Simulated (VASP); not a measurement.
# Si (Fd-3m) in VASP: single point with PBE

Aim: the single point of Si with PBE.

All numbers are computed with VASP 6.6.1; they aren't measurements. Logs are shortened: lines on timing, memory, paths and dates and some standing lists are left out, and cuts for length are marked.

### Step 1. The cell of the first run

Symmetry: Fd-3m, No. 227, cubic system. Conventional cell: a = 5.470 Å, b = 5.470 Å, c = 5.470 Å, α = 90.00°, β = 90.00°, γ = 90.00°. Within 3.1 Å of Si (site symmetry -43m) lie 4 Si at 2.37 Å.

### Step 2. Single point, PBE

File INCAR:

```
SYSTEM = Si
PREC = Accurate ; ENCUT = 520
EDIFF = 1E-7 ; ISMEAR = 0
SIGMA = 0.02 ; LREAL = .False.
LASPH = .True. ; NELM = 100
ALGO = Normal ; ISIF = 2
LWAVE = .False. ; LCHARG = .False.
GGA = PE ; NBANDS = 11
```

File KPOINTS:

```
Automatic mesh
0
Gamma
  8 8 8
  0 0 0
```

File POSCAR:

```
Si
1.0
    0.0000000000      2.7350468774      2.7350468774
    2.7350468774      0.0000000000      2.7350468774
    2.7350468774      2.7350468774      0.0000000000
Si
2
Direct
    0.7500000000      0.7500000000      0.7500000000
    0.5000000000      0.5000000000      0.5000000000
```

Potentials or basis: VASP PAW PBE potentials, release 64 (Si).

Launch:

```console
$ cat potpaw_PBE.64/Si/POTCAR > POTCAR
$ mpirun -np 1 vasp_std > vasp.out
```

OUTCAR:

```text
SYSTEM = Si
   PREC = Accurate
   ENCUT = 520
   EDIFF = 1E-7
   ISMEAR = 0
   LREAL = .False.
   LASPH = .True.
   NELM = 100
   ISIF = 2
   GGA = PE

 ion  position               nearest neighbor table
   1  0.750  0.750  0.750-   2 2.37   2 2.37   2 2.37   2 2.37
   2  0.500  0.500  0.500-   1 2.37   1 2.37   1 2.37   1 2.37

  LATTYP: Found a face centered cubic cell.
 ALAT       =     5.4700937548

  Lattice vectors:

 A1 = (   0.0000000000,   2.7350468774,   2.7350468774)
 A2 = (   2.7350468774,   0.0000000000,   2.7350468774)
 A3 = (   2.7350468774,   2.7350468774,   0.0000000000)

Analysis of symmetry for initial positions (statically):
=====================================================================
 Subroutine PRICEL returns:
 Original cell was already a primitive cell.

 Routine SETGRP: Setting up the symmetry group for a
 face centered cubic supercell.

 Subroutine GETGRP returns: Found 48 space group operations
 (whereof 24 operations were pure point group operations)
 out of a pool of 48 trial point group operations.

The static configuration has the point symmetry T_d .
 The point group associated with its full space group is O_h .

Analysis of symmetry for dynamics (positions and initial velocities):
=====================================================================
 Subroutine PRICEL returns:
 Original cell was already a primitive cell.

 Routine SETGRP: Setting up the symmetry group for a
 face centered cubic supercell.

 Subroutine GETGRP returns: Found 48 space group operations
 (whereof 24 operations were pure point group operations)
 out of a pool of 48 trial point group operations.

The dynamic configuration has the point symmetry T_d .
 The point group associated with its full space group is O_h .

 Subroutine INISYM returns: Found 48 space group operations
 (whereof 24 operations are pure point group operations),
 and found     1 'primitive' translations

----------------------------------------------------------------------------------------

                                     Primitive cell

  volume of cell :      40.9189

  direct lattice vectors                    reciprocal lattice vectors
     0.000000000  2.735046877  2.735046877    -0.182812223  0.182812223  0.182812223
     2.735046877  0.000000000  2.735046877     0.182812223 -0.182812223  0.182812223
     2.735046877  2.735046877  0.000000000     0.182812223  0.182812223 -0.182812223

  length of vectors
     3.867940388  3.867940388  3.867940388     0.316640059  0.316640059  0.316640059

  position of ions in fractional coordinates (direct lattice)
     0.750000000  0.750000000  0.750000000
     0.500000000  0.500000000  0.500000000

  ion indices of the primitive-cell ions
   primitive index   ion index
                 1           1
                 2           2

----------------------------------------------------------------------------------------

 KPOINTS: Automatic mesh

Automatic generation of k-mesh.
 Grid dimensions read from file:
 generate k-points for:    8    8    8

 Generating k-lattice:

  Cartesian coordinates                     Fractional coordinates (reciprocal lattice)
    -0.022851528  0.022851528  0.022851528     0.125000000  0.000000000  0.000000000
     0.022851528 -0.022851528  0.022851528     0.000000000  0.125000000  0.000000000
     0.022851528  0.022851528 -0.022851528     0.000000000  0.000000000  0.125000000

  Length of vectors
     0.039580007  0.039580007  0.039580007

  Shift w.r.t. Gamma in fractional coordinates (k-lattice)
     0.000000000  0.000000000  0.000000000

 Subroutine IBZKPT returns following result:
 ===========================================

 Found     29 irreducible k-points:

 Following reciprocal coordinates:
            Coordinates               Weight
  0.000000  0.000000  0.000000      1.000000
  0.125000  0.000000  0.000000      8.000000
  0.250000  0.000000  0.000000      8.000000
  0.375000  0.000000  0.000000      8.000000
  0.500000  0.000000  0.000000      4.000000
  0.125000  0.125000  0.000000      6.000000
[... 16 lines left out ...]
  0.500000  0.250000  0.125000     48.000000
 -0.375000  0.250000  0.125000     24.000000
 [... further k-points ...]
   k-points           NKPTS =     29   k-points in BZ     NKDIM =     29   number of bands    NBANDS=     11
   number of dos      NEDOS =    301   number of ions     NIONS =      2
   total plane-waves  NPLWV =  27000
   dimension x,y,z NGX =    30 NGY =   30 NGZ =   30
   dimension x,y,z NGXF=    60 NGYF=   60 NGZF=   60
   ions per type =               2
   NGX,Y,Z   is equivalent  to a cutoff of  12.89, 12.89, 12.89 a.u.
   NGXF,Y,Z  is equivalent  to a cutoff of  25.79, 25.79, 25.79 a.u.
 SYSTEM =  Si
   PREC   = accura    normal or accurate (medium, high low for compatibility)
   ISTART =      0    job   : 0-new  1-cont  2-samecut
   ICHARG =      2    charge: 1-file 2-atom 10-const
   ISPIN  =      1    spin polarized calculation?
   LNONCOLLINEAR =      F non collinear calculations
   LSORBIT =      F    spin-orbit coupling
   LASPH  =      T    aspherical Exc in radial PAW
   ENCUT  =  520.0 eV  38.22 Ry    6.18 a.u.   7.19  7.19  7.19*2*pi/ulx,y,z
   NELM   =    100;   NELMIN=  2; NELMDL= -5     # of ELM steps
   EDIFF  = 0.1E-06   stopping-criterion for ELM
   LREAL  =      F    real-space projection
   EDIFFG = 0.1E-05   stopping-criterion for IOM
   NSW    =      0    number of steps for IOM
   IBRION =     -1    ionic relax: 0-MD 1-quasi-New 2-CG
   NFREE  =      0    steps in history (QN), initial steepest desc. (CG)
   ISIF   =      2    stress and relaxation
   ISYM   =      2    0-nonsym 1-usesym 2-fastsym
   POTIM  = 0.5000    time-step for ionic-motion
   TEBEG  =    0.0;   TEEND  =   0.0 temperature during run
   PSTRESS=    0.0 pullay stress
   NELECT =       8.0000    total number of electrons
   NUPDOWN=      -1.0000    fix difference up-down
   EMIN   =  10.00;   EMAX   =-10.00  energy-range for DOS
   EFERMI =   0.00;   METHOD = LEGACY
   ISMEAR =     0;   SIGMA  =   0.02  broadening in eV -4-tet -1-fermi 0-gaus
   EFERMI_NEDOS =   21; number of points for ismear=-14 and -15
   IALGO  =     38    algorithm
   IMIX   =      4    mixing-type and parameters
     AMIX     =   0.40;   BMIX     =  1.00
     AMIX_MAG =   1.60;   BMIX_MAG =  1.00
  volume/ion in A,a.u.               =      20.46       138.07
  Fermi-wavevector in a.u.,A,eV,Ry     =   0.950160  1.795542 12.283393  0.902804
  Thomas-Fermi vector in A             =   2.078511
   LORBIT       =      0    0 simple, 1 ext, 2 COOP (PROOUT), +10 PAW based schemes
   GGA     = PE    functional components
   LHFCALC =     F    Hartree Fock is set to
   AEXX    =    0.0000 exact exchange contribution
   IVDW    =     0    specifies the selected vdW correction
   LEPSILON=     F    determine dielectric tensor
   LRPA    =     F    only Hartree local field effects (RPA)
 non-spin polarized calculation
 Gauss-broadening in eV      SIGMA  =   0.02
  energy-cutoff  :      520.00
  volume of cell :       40.92
 maximum number of plane-waves:      1124
 NGX is ok and might be reduce to    30
   NGX = 15   NGY = 15   NGZ = 15

 number of electron       8.0000001 magnetization

 Free energy of the ion-electron system (eV)
  ---------------------------------------------------
  ext. energy  EPLUGINS =         0.00000000
  ---------------------------------------------------
  free energy    TOTEN  =       -10.84608153 eV

  energy without entropy =      -10.84608153  energy(sigma->0) =      -10.84608153

 E-fermi :   5.7101     XC(G=0):  -9.3234

 val. band max:        5.6101193135   @ k =   0.0000   0.0000   0.0000
 cond. band min:       6.2613495984   @ k =   0.3750   0.3750   0.0000
 fundamental gap:      0.6512302848
 Fermi energy:         5.7100864706

 k-point     1 :       0.0000    0.0000    0.0000
  band No.  band energies     occupation
      1      -6.1997      2.00000
      2       5.6101      2.00000
      3       5.6101      2.00000
      4       5.6101      2.00000
      5       8.1661      0.00000
      6       8.1661      0.00000
      7       8.1661      0.00000
      8       8.7356      0.00000
      9      13.3182      0.00000
     10      13.3182      0.00000
     11      13.4849      0.00000

 k-point     2 :       0.1250    0.0000    0.0000
  band No.  band energies     occupation
      1      -5.9994      2.00000
      2       4.0195      2.00000
      3       5.3279      2.00000
      4       5.3279      2.00000
      5       8.0507      0.00000
      6       8.5813      0.00000
      7       8.5813      0.00000
      8      10.1365      0.00000
      9      12.8456      0.00000
     10      12.8456      0.00000
     11      14.2602      0.00000

 k-point     3 :       0.2500    0.0000    0.0000
  band No.  band energies     occupation
      1      -5.4154      2.00000
      2       1.7250      2.00000
      3       4.8655      2.00000
      4       4.8655      2.00000
      5       7.5667      0.00000
      6       9.0991      0.00000
      7       9.0991      0.00000
      8      12.3553      0.00000
      9      12.7964      0.00000
     10      12.7964      0.00000
     11      14.5375      0.00000
[... 267 lines left out ...]
 k-point    23 :       0.5000    0.2500    0.1250
  band No.  band energies     occupation
      1      -4.0269      2.00000
      2      -0.1760      2.00000
      3       2.3560      2.00000
      4       3.7238      2.00000
      5       8.4738      0.00000
      6       9.1389      0.00000
      7      10.5863      0.00000
      8      11.4864      0.00000
      9      14.5378      0.00000
     10      15.2334      0.00000
     11      17.5094      0.00000

 k-point    24 :      -0.3750    0.2500    0.1250
  band No.  band energies     occupation
      1      -3.3933      2.00000
      2      -1.0947      2.00000
      3       2.2246      2.00000
      4       3.5010      2.00000
      5       8.6322      0.00000
      6       8.7567      0.00000
      7      11.4547      0.00000
      8      12.6746      0.00000
      9      12.9142      0.00000
     10      16.1154      0.00000
     11      17.1586      0.00000

 [... further k-points ...]

------------------------ aborting loop because EDIFF is reached ----------------------------------------

  FORCE on cell =-STRESS in cart. coord.  units (eV):
  Direction    XX          YY          ZZ          XY          YZ          ZX
  --------------------------------------------------------------------------------------
  -------------------------------------------------------------------------------------
  Total       -0.0175164     -0.0175164     -0.0175164      0.0000000      0.0000000      0.0000000
  in kB       -0.6858520     -0.6858520     -0.6858520      0.0000000      0.0000000      0.0000000
  external PRESSURE =      -0.6858520 kB  Pullay stress =       0.0000000 kB

 VOLUME and BASIS-vectors are now :
 -----------------------------------------------------------------------------
  energy-cutoff  :      520.00
  volume of cell :       40.92
      direct lattice vectors                 reciprocal lattice vectors
     0.000000000  2.735046877  2.735046877    -0.182812223  0.182812223  0.182812223
     2.735046877  0.000000000  2.735046877     0.182812223 -0.182812223  0.182812223
     2.735046877  2.735046877  0.000000000     0.182812223  0.182812223 -0.182812223

 POSITION                                       TOTAL-FORCE (eV/Angst)
 -----------------------------------------------------------------------------------
      4.10257      4.10257      4.10257         0.000000      0.000000      0.000000
      2.73505      2.73505      2.73505        -0.000000     -0.000000     -0.000000
 -----------------------------------------------------------------------------------
    total drift:                                0.000000     -0.000000     -0.000000

  FREE ENERGIE OF THE ION-ELECTRON SYSTEM (eV)
  ---------------------------------------------------
  free  energy   TOTEN  =       -10.8460815269 eV

  energy  without entropy=      -10.8460815269  energy(sigma->0) =      -10.84608153
```

It took 8.4 s on 1 thread of AMD EPYC 9R45 (Zen 5), shared host; peak memory 0.13 GiB.

What came out:

* Free energy: -10.8461 eV
* Pressure: -0.1 GPa
* Band gap on the k mesh: 0.65 eV, indirect (least direct gap 2.56 eV)
